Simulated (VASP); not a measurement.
# HfO₂: convergence, excitons by G0W0 and the Bethe-Salpeter equation

HfO₂, Fm-3m (no. 225), 3 atoms in the cell. PBE, G0W0 and BSE; PAW potentials Hf_sv_GW, O_GW (PBE set). VASP 6.6.1.

Wanted: first bright excitation within 0.05 eV; spectrum broadened by 0.3 eV (imaginary part of ε) within 12 %.

GW step before the BSE: G0W0.

POSCAR:
```
HfO2
1.0
    0.0000000000      2.5575000000      2.5575000000
    2.5575000000      0.0000000000      2.5575000000
    2.5575000000      2.5575000000      0.0000000000
Hf O
1 2
Direct
    0.0000000000      0.0000000000      0.0000000000
    0.7500000000      0.7500000000      0.7500000000
    0.2500000000      0.2500000000      0.2500000000
```

The series start from Conduction bands in the pairs: 4; Valence bands in the pairs: 3; Largest pair energy, which also ends the spectrum (eV): 25; Grid for exchange-like terms: Normal; Cutoff of the response function (eV): 120; Bands in all (NBANDS): 102; Frequency points: 96; k mesh: 4 × 4 × 4. Each series keeps the choices made before it, and each single choice may use up half of a tolerance. Times cover all steps of a run.

## Conduction bands in the pairs

| Conduction bands in the pairs | First bright excitation (eV) | Spectrum broadened by 0.3 eV (imaginary part of ε), largest deviation against the largest value | Time (s) |
|---|---|---|---|
| 1 | 5.208 | 98 % | 35 |
| 2 | 5.196 | 95 % | 36 |
| 4 | 5.194 | 22 % | 39 |
| 8 (reference) | 5.194 | 0 % | 43 |

Chosen: 8; the next looser run is off by more than half of the tolerance, so convergence isn't shown beyond this value.

## Valence bands in the pairs

| Valence bands in the pairs | First bright excitation (eV) | Spectrum broadened by 0.3 eV (imaginary part of ε), largest deviation against the largest value | Time (s) |
|---|---|---|---|
| 1 | 5.208 | 55 % | 39 |
| 2 | 5.200 | 38 % | 41 |
| 3 | 5.194 | 29 % | 43 |
| 4 | 5.192 | 18 % | 46 |
| 6 (reference) | 5.192 | 0 % | 54 |

Chosen: 6; the next looser run is off by more than half of the tolerance, so convergence isn't shown beyond this value.

## Largest pair energy, which also ends the spectrum (eV)

| Largest pair energy, which also ends the spectrum (eV) | First bright excitation (eV) | Spectrum broadened by 0.3 eV (imaginary part of ε), largest deviation against the largest value | Time (s) |
|---|---|---|---|
| 9 | 5.196 | 94 % | 48 |
| 13 | 5.192 | 20 % | 48 |
| 18 | 5.192 | 7.4 % | 52 |
| 25 (reference) | 5.192 | 0 % | 54 |

Chosen: 25; the next looser run is off by more than half of the tolerance, so convergence isn't shown beyond this value.

## Grid for exchange-like terms

| Grid for exchange-like terms | First bright excitation (eV) | Spectrum broadened by 0.3 eV (imaginary part of ε), largest deviation against the largest value | Time (s) |
|---|---|---|---|
| Normal | 5.192 | 0 % | 54 |
| Fast | 5.192 | 0.011 % | 46 |

Chosen: Normal; no other choice that stays within half of the tolerance saves 30 % of the time.

## Cutoff of the response function (eV)

| Cutoff of the response function (eV) | First bright excitation (eV) | Spectrum broadened by 0.3 eV (imaginary part of ε), largest deviation against the largest value | Time (s) |
|---|---|---|---|
| 50 | 5.217 | 11 % | 47 |
| 80 | 5.099 | 11 % | 50 |
| 120 | 5.192 | 4.5 % | 54 |
| 160 (reference) | 5.271 | 0 % | 56 |

Chosen: 160; the next looser run is off by more than half of the tolerance, so convergence isn't shown beyond this value.

## Bands in all (NBANDS)

| Bands in all (NBANDS) | First bright excitation (eV) | Spectrum broadened by 0.3 eV (imaginary part of ε), largest deviation against the largest value | Time (s) |
|---|---|---|---|
| 48 | 5.300 | 5.7 % | 45 |
| 72 | 5.267 | 3.1 % | 52 |
| 102 | 5.271 | 1.6 % | 56 |
| 162 (reference) | 5.269 | 0 % | 70 |

Chosen: 72, the loosest value from which every tighter one stays within half of the tolerance.

## Frequency points

| Frequency points | First bright excitation (eV) | Spectrum broadened by 0.3 eV (imaginary part of ε), largest deviation against the largest value | Time (s) |
|---|---|---|---|
| 32 | 5.221 | 4.2 % | 48 |
| 64 | 5.266 | 2.4 % | 48 |
| 96 | 5.267 | 2.6 % | 52 |
| 128 (reference) | 5.248 | 0 % | 50 |

Chosen: 64.

## k mesh

| k mesh | First bright excitation (eV) | Spectrum broadened by 0.3 eV (imaginary part of ε), largest deviation against the largest value |
|---|---|---|
| 2 × 2 × 2 | 4.703 | 194 % |
| 4 × 4 × 4 | 5.266 | 17 % |
| 6 × 6 × 6 (reference) | 5.453 | 0 % |

Chosen: 6 × 6 × 6; the next looser run is off by more than half of the tolerance, so convergence isn't shown beyond this value.

## All choices together

| Input | First bright excitation (eV) | Spectrum broadened by 0.3 eV (imaginary part of ε), largest deviation against the largest value |
|---|---|---|
| coarsest mesh, default bands (naive) | 4.617 | 197 % |
| chosen settings | 5.453 | 2.7 % |
| reference settings throughout | 5.472 | 0 % |

The chosen settings stay within the tolerance of the reference run, but the reference itself isn't shown to be converged in: Conduction bands in the pairs, Valence bands in the pairs, Largest pair energy, which also ends the spectrum (eV), Cutoff of the response function (eV), k mesh.

## The input

INCAR.step1:
```
PREC     = Accurate       # precision mode
ENCUT    = 420            # plane-wave cutoff, eV
ISMEAR   = 0              # smearing method
SIGMA    = 0.02           # smearing width, eV
EDIFF    = 1E-8           # SCF threshold, eV
LASPH    = True           # aspherical terms in the spheres
KPAR     = 4            
LWAVE    = True           # write WAVECAR
LCHARG   = False          # write CHGCAR
```

INCAR.step2, as INCAR.step1 but for:
```
- EDIFF = 1E-8
+ EDIFF = 1E-7
+ ALGO = Exact
+ NELM = 1
+ LOPTICS = True
+ ISTART = 1
+ NBANDS = 72
+ NEDOS = 2000
```

INCAR.step3, as INCAR.step2 but for:
```
- EDIFF = 1E-7
- ALGO = Exact
- NELM = 1
- LOPTICS = True
- NEDOS = 2000
+ ALGO = EVGW0
+ NELMGW = 1
+ ENCUTGW = 160
+ NOMEGA = 64
+ OMEGAMAX = 20
+ NBANDSGW = 32
+ PRECFOCK = Fast
```

INCAR.step4:
```
PREC     = Accurate       # precision mode
ENCUT    = 420            # plane-wave cutoff, eV
ISMEAR   = 0              # smearing method
SIGMA    = 0.02           # smearing width, eV
LASPH    = True           # aspherical terms in the spheres
KPAR     = 4            
LWAVE    = False          # write WAVECAR
LCHARG   = False          # write CHGCAR
ALGO     = BSE            # electronic algorithm
NBANDS   = 72             # bands
NBANDSO  = 6            
NBANDSV  = 8            
IBSE     = 2            
NBSEEIG  = 4            
ENCUTGW  = 160            # cutoff of the response function
PRECFOCK = Normal       
ANTIRES  = 0            
OMEGAMAX = 25           
CSHIFT   = 0.15         
NOMEGA   = 1000           # frequency points
ISTART   = 1             
```

KPOINTS:
```
Automatic mesh
0
Gamma
  6 6 6
  0 0 0
```

Commands (each step's output is kept before the next begins):
```
cat potpaw_PBE.64/Hf_sv_GW/POTCAR potpaw_PBE.64/O_GW/POTCAR > POTCAR
cp INCAR.step1 INCAR
mpirun -np 4 vasp_std > vasp.out
cp INCAR.step2 INCAR
mpirun -np 4 vasp_std > vasp.out
cp INCAR.step3 INCAR
mpirun -np 4 vasp_std > vasp.out
cp INCAR.step4 INCAR
mpirun -np 4 vasp_std > vasp.out
```

Limits: The 6×6×6 mesh is coarse for a spectrum: peaks stand apart that a denser mesh merges; spin-orbit coupling is left out, which can matter with atoms this heavy; bands, mesh and cutoff of the G0W0 step are small, so absolute energies aren't converged; the pairs hold 6 valence and 8 conduction bands, and what lies beyond is missing from ε; spectra are compared up to 20 eV.

The chosen input took VASP 6.6.1 652 s on 4 cores (Intel Xeon Platinum 8488C (Sapphire Rapids)), a shared host.

## An input that fails: no GW step

What the run shows: Could not read all WFULLXXXX.tmp/WXXXX.tmp. Make sure that these files are present or rerun the GW calculation.

Changes against the starting input:
```
(step 3)
- ALGO = EVGW0
- NELMGW = 1
+ ALGO = None
```
